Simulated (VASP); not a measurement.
# BaZnAsF (P4/nmm) in VASP: single point with BLYP+D3(BJ)

Aim: the single point of BaZnAsF with BLYP+D3(BJ).

Program: VASP 6.6.1. These are calculated values, not measurements. Logs are shortened: lines on timing, memory, paths and dates and some standing lists are left out, and cuts for length are marked.

## 1. The cell of the first run

It takes space group P4/nmm (No. 129, tetragonal). The conventional cell has a = 4.227 Å, b = 4.227 Å, c = 9.480 Å, α = 90.00°, β = 90.00°, γ = 90.00°. Ba (site symmetry 4mm) has 4 F at 2.63 Å and 4 As at 3.42 Å within 3.5 Å. Within 3.4 Å of Zn (site symmetry -4m2) lie 4 As at 2.59 Å and 4 Zn at 2.99 Å. As (site symmetry 4mm) has 4 Zn at 2.59 Å and 4 Ba at 3.42 Å within 3.5 Å. Within 3.5 Å of F (site symmetry -4m2) lie 4 Ba at 2.63 Å and 4 F at 2.99 Å.

## 2. Single point, BLYP+D3(BJ)

INCAR reads:

```
SYSTEM = BaZnAsF
PREC = Accurate
ENCUT = 700
EDIFF = 1E-6
ISMEAR = 0
SIGMA = 0.01
LREAL = .False.
LASPH = .True.
NELM = 120
ALGO = Normal
ISIF = 2
LWAVE = .False.
LCHARG = .False.
GGA = B5
ALDAX = 1.0
AGGAX = 1.0
AGGAC = 1.0
ALDAC = 0.0
IVDW = 12
VDW_S6 = 1.0
VDW_S8 = 2.6996
VDW_A1 = 0.4298
VDW_A2 = 4.2359
NBANDS = 54
GGA_COMPAT = .False.
```

KPOINTS reads:

```
Automatic mesh
0
Gamma
  6 6 4
  0 0 0
```

POSCAR reads:

```
BaZnAsF
1.0
    4.2272564531      0.0000000000      0.0000000000
    0.0000000000      4.2272564531      0.0000000000
    0.0000000000      0.0000000000      9.4797796616
Ba Zn As F
2 2 2 2
Direct
    0.0000000000      0.5000000000      0.8343704895
    0.5000000000      0.0000000000      0.1656295105
    0.5000000000      0.5000000000      0.5000000000
    0.0000000000      0.0000000000      0.5000000000
    0.0000000000      0.5000000000      0.3414094633
    0.5000000000      0.0000000000      0.6585905367
    0.5000000000      0.5000000000      0.0000000000
    0.0000000000      0.0000000000      0.0000000000
```

Potentials or basis: VASP PAW PBE potentials, release 64 (Ba_sv, Zn, As_d, F).

Launch:

```bash
$ cat potpaw_PBE.64/Ba_sv/POTCAR potpaw_PBE.64/Zn/POTCAR potpaw_PBE.64/As_d/POTCAR potpaw_PBE.64/F/POTCAR > POTCAR
$ mpirun -np 1 vasp_std > vasp.out
```

OUTCAR:

```text
SYSTEM = BaZnAsF
   PREC = Accurate
   ENCUT = 700
   EDIFF = 1E-6
   ISMEAR = 0
   LREAL = .False.
   LASPH = .True.
   NELM = 120
   ISIF = 2
   GGA = B5
   IVDW = 12
 IVDW          = 12

 ion  position               nearest neighbor table
   1  0.000  0.500  0.834-   7 2.63   8 2.63   8 2.63   7 2.63   6 3.42   6 3.42   6 3.42   6 3.42
                             3 3.81   4 3.81   4 3.81   3 3.81   2 4.34   2 4.34   2 4.34   2 4.34
   2  0.500  0.000  0.166-   7 2.63   8 2.63   7 2.63   8 2.63   5 3.42   5 3.42   5 3.42   5 3.42
                             4 3.81   3 3.81   4 3.81   3 3.81   1 4.34   1 4.34   1 4.34   1 4.34
   3  0.500  0.500  0.500-   5 2.59   6 2.59   6 2.59   5 2.59   4 2.99   4 2.99   4 2.99   4 2.99
                             1 3.81   2 3.81   2 3.81   1 3.81
   4  0.000  0.000  0.500-   5 2.59   6 2.59   5 2.59   6 2.59   3 2.99   3 2.99   3 2.99   3 2.99
                             2 3.81   1 3.81   2 3.81   1 3.81
   5  0.000  0.500  0.341-   3 2.59   4 2.59   4 2.59   3 2.59   2 3.42   2 3.42   2 3.42   2 3.42

   6  0.500  0.000  0.659-   3 2.59   4 2.59   3 2.59   4 2.59   1 3.42   1 3.42   1 3.42   1 3.42

   7  0.500  0.500  0.000-   1 2.63   2 2.63   2 2.63   1 2.63
   8  0.000  0.000  0.000-   1 2.63   2 2.63   1 2.63   2 2.63

  LATTYP: Found a simple tetragonal cell.
 ALAT       =     4.2272564531
 C/A-ratio  =     2.2425371554

  Lattice vectors:

 A1 = (   4.2272564531,   0.0000000000,   0.0000000000)
 A2 = (   0.0000000000,   4.2272564531,   0.0000000000)
 A3 = (   0.0000000000,   0.0000000000,   9.4797796616)

Analysis of symmetry for initial positions (statically):
=====================================================================
 Subroutine PRICEL returns:
 Original cell was already a primitive cell.

 Routine SETGRP: Setting up the symmetry group for a
 simple tetragonal supercell.

 Subroutine GETGRP returns: Found 16 space group operations
 (whereof  8 operations were pure point group operations)
 out of a pool of 16 trial point group operations.

The static configuration has the point symmetry D_2d.
 The point group associated with its full space group is D_4h.

Analysis of symmetry for dynamics (positions and initial velocities):
=====================================================================
 Subroutine PRICEL returns:
 Original cell was already a primitive cell.

 Routine SETGRP: Setting up the symmetry group for a
 simple tetragonal supercell.

 Subroutine GETGRP returns: Found 16 space group operations
 (whereof  8 operations were pure point group operations)
 out of a pool of 16 trial point group operations.

The dynamic configuration has the point symmetry D_2d.
 The point group associated with its full space group is D_4h.

 Subroutine INISYM returns: Found 16 space group operations
 (whereof  8 operations are pure point group operations),
 and found     1 'primitive' translations

----------------------------------------------------------------------------------------

                                     Primitive cell

  volume of cell :     169.4008

  direct lattice vectors                    reciprocal lattice vectors
     4.227256453  0.000000000  0.000000000     0.236560050  0.000000000  0.000000000
     0.000000000  4.227256453  0.000000000     0.000000000  0.236560050  0.000000000
     0.000000000  0.000000000  9.479779662     0.000000000  0.000000000  0.105487684

  length of vectors
     4.227256453  4.227256453  9.479779662     0.236560050  0.236560050  0.105487684

  position of ions in fractional coordinates (direct lattice)
     0.000000000  0.500000000  0.834370490
     0.500000000  0.000000000  0.165629510
     0.500000000  0.500000000  0.500000000
     0.000000000  0.000000000  0.500000000
     0.000000000  0.500000000  0.341409463
     0.500000000  0.000000000  0.658590537
     0.500000000  0.500000000  0.000000000
     0.000000000  0.000000000  0.000000000

  ion indices of the primitive-cell ions
   primitive index   ion index
                 1           1
                 2           2
                 3           3
                 4           4
                 5           5
                 6           6
                 7           7
                 8           8

----------------------------------------------------------------------------------------

 KPOINTS: Automatic mesh

Automatic generation of k-mesh.
 Grid dimensions read from file:
 generate k-points for:    6    6    4

 Generating k-lattice:

  Cartesian coordinates                     Fractional coordinates (reciprocal lattice)
     0.039426675  0.000000000  0.000000000     0.166666667  0.000000000  0.000000000
     0.000000000  0.039426675  0.000000000     0.000000000  0.166666667  0.000000000
     0.000000000  0.000000000  0.026371921     0.000000000  0.000000000  0.250000000

  Length of vectors
     0.039426675  0.039426675  0.026371921

  Shift w.r.t. Gamma in fractional coordinates (k-lattice)
     0.000000000  0.000000000  0.000000000

 Subroutine IBZKPT returns following result:
 ===========================================

 Found     30 irreducible k-points:

 Following reciprocal coordinates:
            Coordinates               Weight
  0.000000  0.000000  0.000000      1.000000
  0.166667  0.000000  0.000000      4.000000
  0.333333  0.000000  0.000000      4.000000
  0.500000  0.000000  0.000000      2.000000
  0.166667  0.166667  0.000000      4.000000
  0.333333  0.166667  0.000000      8.000000
[... 16 lines left out ...]
  0.333333  0.000000  0.500000      4.000000
  0.500000  0.000000  0.500000      2.000000
 [... further k-points ...]
   k-points           NKPTS =     30   k-points in BZ     NKDIM =     30   number of bands    NBANDS=     54
   number of dos      NEDOS =    301   number of ions     NIONS =      8
   total plane-waves  NPLWV = 108864
   dimension x,y,z NGX =    36 NGY =   36 NGZ =   84
   dimension x,y,z NGXF=    72 NGYF=   72 NGZF=  168
   ions per type =               2   2   2   2
   NGX,Y,Z   is equivalent  to a cutoff of  14.16, 14.16, 14.73 a.u.
   NGXF,Y,Z  is equivalent  to a cutoff of  28.32, 28.32, 29.46 a.u.
 SYSTEM =  BaZnAsF
   PREC   = accura    normal or accurate (medium, high low for compatibility)
   ISTART =      0    job   : 0-new  1-cont  2-samecut
   ICHARG =      2    charge: 1-file 2-atom 10-const
   ISPIN  =      1    spin polarized calculation?
   LNONCOLLINEAR =      F non collinear calculations
   LSORBIT =      F    spin-orbit coupling
   LASPH  =      T    aspherical Exc in radial PAW
   ENCUT  =  700.0 eV  51.45 Ry    7.17 a.u.   9.12  9.12 20.45*2*pi/ulx,y,z
   NELM   =    120;   NELMIN=  2; NELMDL= -5     # of ELM steps
   EDIFF  = 0.1E-05   stopping-criterion for ELM
   LREAL  =      F    real-space projection
   EDIFFG = 0.1E-04   stopping-criterion for IOM
   NSW    =      0    number of steps for IOM
   IBRION =     -1    ionic relax: 0-MD 1-quasi-New 2-CG
   NFREE  =      0    steps in history (QN), initial steepest desc. (CG)
   ISIF   =      2    stress and relaxation
   ISYM   =      2    0-nonsym 1-usesym 2-fastsym
   POTIM  = 0.5000    time-step for ionic-motion
   TEBEG  =    0.0;   TEEND  =   0.0 temperature during run
   PSTRESS=    0.0 pullay stress
   NELECT =      88.0000    total number of electrons
   NUPDOWN=      -1.0000    fix difference up-down
   EMIN   =  10.00;   EMAX   =-10.00  energy-range for DOS
   EFERMI =   0.00;   METHOD = LEGACY
   ISMEAR =     0;   SIGMA  =   0.01  broadening in eV -4-tet -1-fermi 0-gaus
   EFERMI_NEDOS =   21; number of points for ismear=-14 and -15
   IALGO  =     38    algorithm
   IMIX   =      4    mixing-type and parameters
     AMIX     =   0.40;   BMIX     =  1.00
     AMIX_MAG =   1.60;   BMIX_MAG =  1.00
  volume/ion in A,a.u.               =      21.18       142.90
  Fermi-wavevector in a.u.,A,eV,Ry     =   1.316024  2.486925 23.564202  1.731920
  Thomas-Fermi vector in A             =   2.446166
   LORBIT       =      0    0 simple, 1 ext, 2 COOP (PROOUT), +10 PAW based schemes
   GGA     = B5    functional components
   LHFCALC =     F    Hartree Fock is set to
   AEXX    =    0.0000 exact exchange contribution
   IVDW    =    12    specifies the selected vdW correction
   LEPSILON=     F    determine dielectric tensor
   LRPA    =     F    only Hartree local field effects (RPA)
 non-spin polarized calculation
 Gauss-broadening in eV      SIGMA  =   0.01
  energy-cutoff  :      700.00
  volume of cell :      169.40
 maximum number of plane-waves:      7158
   NGX = 19   NGY = 19   NGZ = 41

 number of electron      88.0000033 magnetization

 Free energy of the ion-electron system (eV)
  ---------------------------------------------------
  ext. energy  EPLUGINS =         0.00000000
  ---------------------------------------------------
  free energy    TOTEN  =       -30.12109520 eV

  energy without entropy =      -30.12109520  energy(sigma->0) =      -30.12109520

 E-fermi :   3.2784     XC(G=0):  -9.3897

 val. band max:        3.1528618660   @ k =   0.0000   0.0000   0.0000
 cond. band min:       3.3879046117   @ k =   0.0000   0.0000   0.0000
 fundamental gap:      0.2350427457
 Fermi energy:         3.2784239598

 k-point     1 :       0.0000    0.0000    0.0000
  band No.  band energies     occupation
      1     -31.3290      2.00000
      2     -31.3287      2.00000
      3     -31.3252      2.00000
      4     -31.3250      2.00000
      5     -31.3231      2.00000
      6     -31.3231      2.00000
[... 46 lines left out ...]
     53       8.3166      0.00000
     54       8.3189      0.00000

 k-point     2 :       0.1667    0.0000    0.0000
  band No.  band energies     occupation
      1     -31.3288      2.00000
      2     -31.3286      2.00000
      3     -31.3253      2.00000
      4     -31.3250      2.00000
      5     -31.3231      2.00000
      6     -31.3231      2.00000
[... 46 lines left out ...]
     53       7.9164      0.00000
     54       8.0607      0.00000

 k-point     3 :       0.3333    0.0000    0.0000
  band No.  band energies     occupation
      1     -31.3285      2.00000
      2     -31.3284      2.00000
      3     -31.3253      2.00000
      4     -31.3252      2.00000
      5     -31.3232      2.00000
      6     -31.3230      2.00000
[... 46 lines left out ...]
     53       7.9653      0.00000
     54       8.4463      0.00000
[... 1084 lines left out ...]
 k-point    23 :       0.3333    0.0000    0.5000
  band No.  band energies     occupation
      1     -31.3285      2.00000
      2     -31.3284      2.00000
      3     -31.3253      2.00000
      4     -31.3252      2.00000
      5     -31.3232      2.00000
      6     -31.3230      2.00000
[... 46 lines left out ...]
     53       8.2218      0.00000
     54       8.2561      0.00000

 k-point    24 :       0.5000    0.0000    0.5000
  band No.  band energies     occupation
      1     -31.3283      2.00000
      2     -31.3283      2.00000
      3     -31.3253      2.00000
      4     -31.3253      2.00000
      5     -31.3231      2.00000
      6     -31.3231      2.00000
[... 46 lines left out ...]
     53       8.3743      0.00000
     54       8.3743      0.00000

 [... further k-points ...]

------------------------ aborting loop because EDIFF is reached ----------------------------------------

 Edisp (eV)   -5.36436

 E8    (eV) :    -4.0734

  FORCE on cell =-STRESS in cart. coord.  units (eV):
  Direction    XX          YY          ZZ          XY          YZ          ZX
  --------------------------------------------------------------------------------------
  -------------------------------------------------------------------------------------
  Total       0.85397     0.85397     0.86443     0.00000     0.00000     0.00000
  in kB       8.07676     8.07676     8.17570     0.00000     0.00000     0.00000
  external pressure =        8.11 kB  Pullay stress =        0.00 kB

 VOLUME and BASIS-vectors are now :
 -----------------------------------------------------------------------------
  energy-cutoff  :      700.00
  volume of cell :      169.40
      direct lattice vectors                 reciprocal lattice vectors
     4.227256453  0.000000000  0.000000000     0.236560050  0.000000000  0.000000000
     0.000000000  4.227256453  0.000000000     0.000000000  0.236560050  0.000000000
     0.000000000  0.000000000  9.479779662     0.000000000  0.000000000  0.105487684

 POSITION                                       TOTAL-FORCE (eV/Angst)
 -----------------------------------------------------------------------------------
      0.00000      2.11363      7.90965         0.000000      0.000000     -0.121139
      2.11363      0.00000      1.57013        -0.000000     -0.000000      0.121139
      2.11363      2.11363      4.73989        -0.000000     -0.000000      0.000000
      0.00000      0.00000      4.73989         0.000000     -0.000000      0.000000
      0.00000      2.11363      3.23649         0.000000      0.000000      0.020739
      2.11363      0.00000      6.24329        -0.000000     -0.000000     -0.020739
      2.11363      2.11363      0.00000         0.000000      0.000000      0.000000
      0.00000      0.00000      0.00000         0.000000     -0.000000      0.000000
 -----------------------------------------------------------------------------------
    total drift:                                0.000000      0.000000      0.000000

  FREE ENERGIE OF THE ION-ELECTRON SYSTEM (eV)
  ---------------------------------------------------
  free  energy   TOTEN  =       -35.4854588529 eV

  energy  without entropy=      -35.4854588529  energy(sigma->0) =      -35.48545885
```

Run time: 8.9 min. Hardware: 1 thread of Intel Xeon Platinum 8488C (Sapphire Rapids), shared host; peak memory 0.58 GiB.

Results:

```
Free energy                : -35.4855 eV
Pressure                   : 0.8 GPa
Largest force              : 0.121 eV/Å
Band gap on the k mesh     : 0.23 eV
Dispersion energy per atom : -0.671 eV
```

Forces on the atoms (eV/Å):
```
Ba   0.000  0.000 -0.121
Ba   0.000  0.000  0.121
Zn   0.000  0.000  0.000
Zn   0.000  0.000  0.000
As   0.000  0.000  0.021
As   0.000  0.000 -0.021
F    0.000  0.000  0.000
F    0.000  0.000  0.000
```

Caveat: semilocal functionals underestimate gaps, and a narrow one can read as zero; the PAW data sets were made with another functional, which shifts forces and pressure a little; spin-orbit coupling is left out, which moves the levels of the heavy elements.
